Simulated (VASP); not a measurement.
# YNi2B2C: pressure against volume scale, fitted and tested on a withheld row

System: YNi2B2C, 1 Y, 2 Ni, 2 B and 1 C in the cell, space group I4/mmm. From the study “YNi2B2C: structure and properties in VASP”.

Method: optB86b-vdW, DFT+U (Ni d 4 eV), zero-moment start; plane waves and PAW (Y_sv, Ni, B, C) (VASP 6.6.1). Settings shared by all rows: PAW release PBE 64, 7×7×7 k-mesh, ENCUT 520 eV, ISMEAR 0, SIGMA 0.05 eV. At optB86b-vdW + U the magnetic starts gave no state below the non-magnetic one; other levels were not tested for magnetism. With an odd electron count and no spin the cell is a metal by construction. Modes at Γ alone can't show that the crystal is stable at other wave vectors. No search among competing phases was made, and a listed structure need not be the one stable at ambient conditions. All values are for a static lattice at zero temperature.

Results; the value marked ? is withheld:

| volume scale | pressure (GPa) |
| --- | --- |
| 0.94 | 14.10 |
| 0.96 | 8.95 |
| 0.98 | ? |
| 1 | 0.10 |
| 1.02 | -3.69 |
| 1.04 | -7.10 |
| 1.06 | -10.21 |

**Question.** Choose a law, fit it, and give the withheld pressure (volume scale = 0.98).

**Law.** The bulk modulus is B = −dP/d ln V, and it changes with volume, so the pressure is fitted as a parabola in u = ln(V/1). In symbols, P = c0 + c1 u + c2 u², with pressure in GPa.

**Fit.** Least squares on 6 rows gives c0 = 0.10939, c1 = -200.536 and c2 = 408.521.

| volume scale | u | computed | fit | computed − fit |
| --- | --- | --- | --- | --- |
| 0.94 | -0.061875 | 14.10 | 14.082 | 0.018 |
| 0.96 | -0.040822 | 8.95 | 8.976 | -0.026 |
| 1 | 0 | 0.10 | 0.109 | -0.009 |
| 1.02 | 0.019803 | -3.69 | -3.702 | 0.012 |
| 1.04 | 0.039221 | -7.10 | -7.127 | 0.027 |
| 1.06 | 0.058269 | -10.21 | -10.189 | -0.021 |

At V = 1, where u = 0, the slope gives B = −dP/d ln V = 201 GPa. The fit crosses zero pressure at u = 5.5e-4, V = 1.001.

Shape and fractional positions are held, so this modulus can lie above that of a cell free to relax.

**Prediction.** At volume scale = 0.98, u = -0.020203, so the law predicts 4.327 GPa. The computed value is 4.30 GPa, 0.027 below the prediction (0.6 % of it). The row lies between fitted rows, so this is an interpolation. The miss is 1.4 times the rms residual of the fit, 0.020.

Wall times in the study that this comes from, which may hold more runs than are used here (VASP, SCF, optB86b-vdW+U, spin-polarised, YNi2B2C, 6 atoms, k-mesh 7×7×7, cutoff 520 eV): 7 runs, 86 to 92 s each, on 8 MPI ranks of AMD EPYC 7R43 (Zen 3), shared host.

[Hosts, paths, dates, database ids (printed as entryN), source tags and the programs' standing remarks are cut or masked in the printed files.]

[A measured line is paired with the nearest computed mode of its activity, which favours agreement.]

[In band tables of VASP the shares of atoms and orbitals are scaled to a sum of 1 inside the atoms' spheres.]
